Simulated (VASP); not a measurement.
SrFe2As2, 5 atoms in the cell. The structure is tetragonal, space group I4/mmm (No. 139). Conventional cell: a = 3.956 Å, b = 3.956 Å, c = 11.418 Å, α = 90.00°, β = 90.00°, γ = 90.00°. Sr (site symmetry 4/mmm) is surrounded by 8 As at 3.26 Å and 8 Fe at 3.47 Å. Fe (site symmetry -4m2) is surrounded by 4 As at 2.31 Å. Around As (site symmetry 4mm) lie 4 Fe at 2.31 Å. 

```yaml
Program: VASP 6.6.1
Task: single point
Functional: PBE
Potentials_or_basis: VASP PAW PBE potentials, release 64 (Sr_sv, Fe, As)
Cutoff: 520 eV
k_mesh: 14 × 14 × 14
Occupations: gaussian, width 0.05 eV
Spin: no spin polarisation
Dipole_correction: no
Further_INCAR_settings: ALGO = Fast; EDIFF = 1e-07; NBANDS = 26
```

Potentials or basis: VASP PAW PBE potentials, release 64 (Sr_sv, Fe, As).

The run is started by

```bash
$ cat potpaw_PBE.64/Sr_sv/POTCAR potpaw_PBE.64/Fe/POTCAR potpaw_PBE.64/As/POTCAR > POTCAR
$ mpirun -np 1 vasp_std > vasp.out
```

Hardware: 1 thread of AMD EPYC 9R45 (Zen 5), on a shared host.

Task: Estimate the wall time of this run.

Result: Wall time 28 min on 1 thread of AMD EPYC 9R45 (Zen 5), with other jobs on the host, peak memory 0.76 GiB. Counts: scf iterations 26, k points 244.
